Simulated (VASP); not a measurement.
# YCu2 (Imma) in VASP: single point with r2SCAN

Aim: the single point of YCu2 with r2SCAN.

Program: VASP 6.6.1. These are calculated values, not measurements. Logs are shortened: lines on timing, memory, paths and dates and some standing lists are left out, and cuts for length are marked.

### Step 1. The cell of the first run

Symmetry: Imma, No. 74, orthorhombic system. The conventional cell has a = 4.276 Å, b = 6.861 Å, c = 7.233 Å, α = 90.00°, β = 90.00°, γ = 90.00°. Within 3.9 Å of Y (site symmetry mm2) lie 12 Cu at 2.94 to 3.11 Å and 4 Y at 3.49 to 3.67 Å. Cu (site symmetry m) has 4 Cu at 2.46 to 2.70 Å and 6 Y at 2.94 to 3.11 Å within 3.3 Å.

### Step 2. Single point, r2SCAN

The input, POSCAR:

```
YCu2
1.0
   -2.1379629900      3.4303517800      3.6165826100
    2.1379629900     -3.4303517800      3.6165826100
    2.1379629900      3.4303517800     -3.6165826100
Y Cu
2 4
Direct
    0.7933795605      0.5433795605      0.2500000000
    0.2066204395      0.4566204395      0.7500000000
    0.2185478693      0.1651885563      0.0533593130
    0.6118292433      0.1651885563      0.4466406870
    0.7814521307      0.8348114437      0.9466406870
    0.3881707567      0.8348114437      0.5533593130
```

The input, INCAR.step1:

```
  ALGO = Normal
  EDIFF = 1E-4
  ENCUT = 520
  GGA = PE
  ISMEAR = -1
  LASPH = T
  LCHARG = F
  LREAL = F
  LWAVE = T
  NBANDS = 42
  NELM = 80
  PREC = Accurate
  SIGMA = 0.1
```

The input, INCAR.step2:

```
  ALGO = Normal
  EDIFF = 1E-7
  ENCUT = 520
  ISIF = 2
  ISMEAR = -1
  ISTART = 1
  LASPH = T
  LCHARG = T
  LELF = T
  LMIXTAU = T
  LREAL = F
  LVHAR = T
  LWAVE = F
  METAGGA = R2SCAN
  NBANDS = 42
  NELM = 80
  PREC = Accurate
  SIGMA = 0.1
```

The input, KPOINTS:

```
k-points
0
Gamma
  8 8 8
```

Potentials or basis: VASP PAW PBE potentials, release 64 (Y_sv, Cu).

Started as:

```bash
> cat potpaw_PBE.64/Y_sv/POTCAR potpaw_PBE.64/Cu/POTCAR > POTCAR
> cp INCAR.step1 INCAR
> mpirun -np 1 vasp_std > vasp.out
> cp INCAR.step2 INCAR
> mpirun -np 1 vasp_std > vasp.out
```

OUTCAR:

```text
EDIFF = 1E-7
   ENCUT = 520
   ISIF = 2
   ISMEAR = -1
   ISTART = 1
   LASPH = T
   LREAL = F
   METAGGA = R2SCAN
   NELM = 80
   PREC = Accurate

 ion  position               nearest neighbor table
   1  0.793  0.543  0.250-   5 2.94   6 2.94   6 2.94   5 2.94   6 2.96   5 2.96   4 3.05   3 3.05
                             3 3.11   3 3.11   4 3.11   4 3.11   2 3.49   2 3.49   2 3.67   2 3.67
   2  0.207  0.457  0.750-   3 2.94   4 2.94   4 2.94   3 2.94   4 2.96   3 2.96   6 3.05   5 3.05
                             5 3.11   5 3.11   6 3.11   6 3.11   1 3.49   1 3.49   1 3.67   1 3.67
   3  0.219  0.165  0.053-   6 2.46   6 2.46   5 2.50   4 2.70   2 2.94   2 2.94   2 2.96   1 3.05
                             1 3.11   1 3.11
   4  0.612  0.165  0.447-   5 2.46   5 2.46   6 2.50   3 2.70   2 2.94   2 2.94   2 2.96   1 3.05
                             1 3.11   1 3.11
   5  0.781  0.835  0.947-   4 2.46   4 2.46   3 2.50   6 2.70   1 2.94   1 2.94   1 2.96   2 3.05
                             2 3.11   2 3.11
   6  0.388  0.835  0.553-   3 2.46   3 2.46   4 2.50   5 2.70   1 2.94   1 2.94   1 2.96   2 3.05
                             2 3.11   2 3.11

  LATTYP: Found a body centered orthorhombic cell.
 ALAT       =     4.2759259800
 B/A-ratio  =     1.6044953987
 C/A-ratio  =     1.6916020656

  Lattice vectors:

 A1 = (  -2.1379629900,   3.4303517800,   3.6165826100)
 A2 = (   2.1379629900,  -3.4303517800,   3.6165826100)
 A3 = (   2.1379629900,   3.4303517800,  -3.6165826100)

Analysis of symmetry for initial positions (statically):
=====================================================================
 Subroutine PRICEL returns:
 Original cell was already a primitive cell.

 Routine SETGRP: Setting up the symmetry group for a
 body centered orthorhombic supercell.

 Subroutine GETGRP returns: Found  8 space group operations
 (whereof  4 operations were pure point group operations)
 out of a pool of  8 trial point group operations.

The static configuration has the point symmetry C_2h.
 The point group associated with its full space group is D_2h.

Analysis of symmetry for dynamics (positions and initial velocities):
=====================================================================
 Subroutine PRICEL returns:
 Original cell was already a primitive cell.

 Routine SETGRP: Setting up the symmetry group for a
 body centered orthorhombic supercell.

 Subroutine GETGRP returns: Found  8 space group operations
 (whereof  4 operations were pure point group operations)
 out of a pool of  8 trial point group operations.

The dynamic configuration has the point symmetry C_2h.
 The point group associated with its full space group is D_2h.

 Subroutine INISYM returns: Found  8 space group operations
 (whereof  4 operations are pure point group operations),
 and found     1 'primitive' translations

----------------------------------------------------------------------------------------

                                     Primitive cell

  volume of cell :     106.0956

  direct lattice vectors                    reciprocal lattice vectors
    -2.137962990  3.430351780  3.616582610     0.000000000  0.145757646  0.138252061
     2.137962990 -3.430351780  3.616582610     0.233867472  0.000000000  0.138252061
     2.137962990  3.430351780 -3.616582610     0.233867472  0.145757646  0.000000000

  length of vectors
     5.423824191  5.423824191  5.423824191     0.200895305  0.271675591  0.275570836

  position of ions in fractional coordinates (direct lattice)
     0.793379560  0.543379560  0.250000000
     0.206620439  0.456620439  0.750000000
     0.218547869  0.165188556  0.053359313
     0.611829243  0.165188556  0.446640687
     0.781452131  0.834811444  0.946640687
     0.388170757  0.834811444  0.553359313

  ion indices of the primitive-cell ions
   primitive index   ion index
                 1           1
                 2           2
                 3           3
                 4           4
                 5           5
                 6           6

----------------------------------------------------------------------------------------

 KPOINTS: k-points

Automatic generation of k-mesh.
 Grid dimensions read from file:
 generate k-points for:    8    8    8

 Generating k-lattice:

  Cartesian coordinates                     Fractional coordinates (reciprocal lattice)
     0.000000000  0.018219706  0.017281508     0.125000000  0.000000000  0.000000000
     0.029233434  0.000000000  0.017281508     0.000000000  0.125000000  0.000000000
     0.029233434  0.018219706  0.000000000     0.000000000  0.000000000  0.125000000

  Length of vectors
     0.025111913  0.033959449  0.034446355

  Shift w.r.t. Gamma in fractional coordinates (k-lattice)
     0.000000000  0.000000000  0.000000000

 Subroutine IBZKPT returns following result:
 ===========================================

 Found     95 irreducible k-points:

 Following reciprocal coordinates:
            Coordinates               Weight
  0.000000  0.000000  0.000000      1.000000
  0.125000  0.000000 -0.000000      4.000000
  0.250000  0.000000 -0.000000      4.000000
  0.375000  0.000000 -0.000000      4.000000
  0.500000  0.000000 -0.000000      2.000000
 -0.000000  0.125000  0.000000      4.000000
[... 16 lines left out ...]
  0.125000  0.375000  0.000000      8.000000
  0.250000  0.375000  0.000000      8.000000
 [... further k-points ...]
   k-points           NKPTS =     95   k-points in BZ     NKDIM =     95   number of bands    NBANDS=     42
   number of dos      NEDOS =    301   number of ions     NIONS =      6
   total plane-waves  NPLWV =  64000
   dimension x,y,z NGX =    40 NGY =   40 NGZ =   40
   dimension x,y,z NGXF=    80 NGYF=   80 NGZF=   80
   ions per type =               2   4
   NGX,Y,Z   is equivalent  to a cutoff of  12.26, 12.26, 12.26 a.u.
   NGXF,Y,Z  is equivalent  to a cutoff of  24.52, 24.52, 24.52 a.u.
 SYSTEM =  unknown system
   PREC   = accura    normal or accurate (medium, high low for compatibility)
   ISTART =      1    job   : 0-new  1-cont  2-samecut
   ICHARG =      0    charge: 1-file 2-atom 10-const
   ISPIN  =      1    spin polarized calculation?
   LNONCOLLINEAR =      F non collinear calculations
   LSORBIT =      F    spin-orbit coupling
   LASPH  =      T    aspherical Exc in radial PAW
   ENCUT  =  520.0 eV  38.22 Ry    6.18 a.u.  10.08 10.08 10.08*2*pi/ulx,y,z
   NELM   =     80;   NELMIN=  2; NELMDL=  0     # of ELM steps
   EDIFF  = 0.1E-06   stopping-criterion for ELM
   LREAL  =      F    real-space projection
   EDIFFG = 0.1E-05   stopping-criterion for IOM
   NSW    =      0    number of steps for IOM
   IBRION =     -1    ionic relax: 0-MD 1-quasi-New 2-CG
   NFREE  =      0    steps in history (QN), initial steepest desc. (CG)
   ISIF   =      2    stress and relaxation
   ISYM   =      2    0-nonsym 1-usesym 2-fastsym
   POTIM  = 0.5000    time-step for ionic-motion
   TEBEG  =    0.0;   TEEND  =   0.0 temperature during run
   PSTRESS=    0.0 pullay stress
   NELECT =      66.0000    total number of electrons
   NUPDOWN=      -1.0000    fix difference up-down
   EMIN   =  10.00;   EMAX   =-10.00  energy-range for DOS
   EFERMI =   0.00;   METHOD = LEGACY
   ISMEAR =    -1;   SIGMA  =   0.10  broadening in eV -4-tet -1-fermi 0-gaus
   EFERMI_NEDOS =   21; number of points for ismear=-14 and -15
   IALGO  =     38    algorithm
   IMIX   =      4    mixing-type and parameters
     AMIX     =   0.40;   BMIX     =  1.00
     AMIX_MAG =   1.60;   BMIX_MAG =  1.00
  volume/ion in A,a.u.               =      17.68       119.33
  Fermi-wavevector in a.u.,A,eV,Ry     =   1.397517  2.640924 26.572906  1.953053
  Thomas-Fermi vector in A             =   2.520765
   LORBIT       =      0    0 simple, 1 ext, 2 COOP (PROOUT), +10 PAW based schemes
   METAGGA = R2SCAN    functional components
   LHFCALC =     F    Hartree Fock is set to
   AEXX    =    0.0000 exact exchange contribution
   IVDW    =     0    specifies the selected vdW correction
   LEPSILON=     F    determine dielectric tensor
   LRPA    =     F    only Hartree local field effects (RPA)
 non-spin polarized calculation
  energy-cutoff  :      520.00
  volume of cell :      106.10
 maximum number of plane-waves:      2884
   NGX = 21   NGY = 21   NGZ = 21

 number of electron      66.0000010 magnetization

 Free energy of the ion-electron system (eV)
  ---------------------------------------------------
  ext. energy  EPLUGINS =         0.00000000
  ---------------------------------------------------
  free energy    TOTEN  =       -85.46127968 eV

  energy without entropy =      -85.34076394  energy(sigma->0) =      -85.40102181

 E-fermi :   5.4362     XC(G=0): -11.9821

 val. band max:        5.4293260150   @ k =   0.2500  -0.2500   0.2500
 cond. band min:       5.4499147880   @ k =   0.2500   0.5000   0.0000
 fundamental gap:      0.0205887730
 Fermi energy:         5.4362124654

 k-point     1 :       0.0000    0.0000    0.0000
  band No.  band energies     occupation
      1     -38.7467      2.00000
      2     -38.6964      2.00000
      3     -18.2865      2.00000
      4     -18.1653      2.00000
      5     -18.0531      2.00000
      6     -18.0332      2.00000
[... 34 lines left out ...]
     41      10.1488      0.00000
     42      10.4038      0.00000

 k-point     2 :       0.1250    0.0000   -0.0000
  band No.  band energies     occupation
      1     -38.7449      2.00000
      2     -38.6981      2.00000
      3     -18.2749      2.00000
      4     -18.1675      2.00000
      5     -18.0583      2.00000
      6     -18.0320      2.00000
[... 34 lines left out ...]
     41       9.9750      0.00000
     42      10.6182      0.00000

 k-point     3 :       0.2500    0.0000   -0.0000
  band No.  band energies     occupation
      1     -38.7401      2.00000
      2     -38.7028      2.00000
      3     -18.2422      2.00000
      4     -18.1721      2.00000
      5     -18.0664      2.00000
      6     -18.0330      2.00000
[... 897 lines left out ...]
      4     -18.1916      2.00000
      5     -18.1424      2.00000
      6     -18.0474      2.00000
[... 34 lines left out ...]
     41       9.6565      0.00000
     42      10.0815      0.00000

 k-point    24 :       0.2500    0.3750    0.0000
  band No.  band energies     occupation
      1     -38.7298      2.00000
      2     -38.7087      2.00000
      3     -18.2551      2.00000
      4     -18.1820      2.00000
      5     -18.1498      2.00000
      6     -18.0429      2.00000
[... 34 lines left out ...]
     41       9.5543      0.00000
     42      10.2371      0.00000

 [... further k-points ...]
[... 5 lines left out ...]
  --------------------------------------------------------------------------------------
  -------------------------------------------------------------------------------------
  Total        0.2155136     -0.0155960      0.0365686      0.0000000      0.0000000      0.0000000
  in kB        3.2545278     -0.2355196      0.5522319      0.0000000      0.0000000      0.0000000
  external PRESSURE =       1.1904134 kB  Pullay stress =       0.0000000 kB

 VOLUME and BASIS-vectors are now :
 -----------------------------------------------------------------------------
  energy-cutoff  :      520.00
  volume of cell :      106.10
      direct lattice vectors                 reciprocal lattice vectors
    -2.137962990  3.430351780  3.616582610     0.000000000  0.145757646  0.138252061
     2.137962990 -3.430351780  3.616582610     0.233867472  0.000000000  0.138252061
     2.137962990  3.430351780 -3.616582610     0.233867472  0.145757646  0.000000000

 POSITION                                       TOTAL-FORCE (eV/Angst)
 -----------------------------------------------------------------------------------
      0.00000      1.71518      3.93035         0.000000     -0.000000     -0.000985
      2.13796      1.71518     -0.31377        -0.000000     -0.000000      0.000985
      0.00000      0.36608      1.19484        -0.000000     -0.001893      0.001301
      0.00000      3.06427      1.19484        -0.000000      0.001893      0.001301
      2.13796      3.06427      2.42175         0.000000      0.001893     -0.001301
      2.13796      0.36608      2.42175         0.000000     -0.001893     -0.001301
 -----------------------------------------------------------------------------------
    total drift:                               -0.000000     -0.000000      0.000000

  FREE ENERGIE OF THE ION-ELECTRON SYSTEM (eV)
  ---------------------------------------------------
  free  energy   TOTEN  =       -85.4612796841 eV

  energy  without entropy=      -85.3407639353  energy(sigma->0) =      -85.40102181
```

Run time: 80 min. Hardware: 1 thread of Intel Xeon 8259CL, shared host; peak memory 0.5 GiB.

Results:

```
Free energy            : -85.4613 eV
Pressure               : 0.1 GPa
Band gap on the k mesh : zero (bands 33 and 34 overlap by 1.52 eV)
```

Forces on the atoms (eV/Å):
```
Y    0.000  0.000 -0.001
Y    0.000  0.000  0.001
Cu   0.000 -0.002  0.001
Cu   0.000  0.002  0.001
Cu   0.000  0.002 -0.001
Cu   0.000 -0.002 -0.001
```

Caveat: the PAW data sets were made with another functional, which shifts forces and pressure a little.

The gap in the log of VASP goes by the Fermi energy; the results here count the filled bands.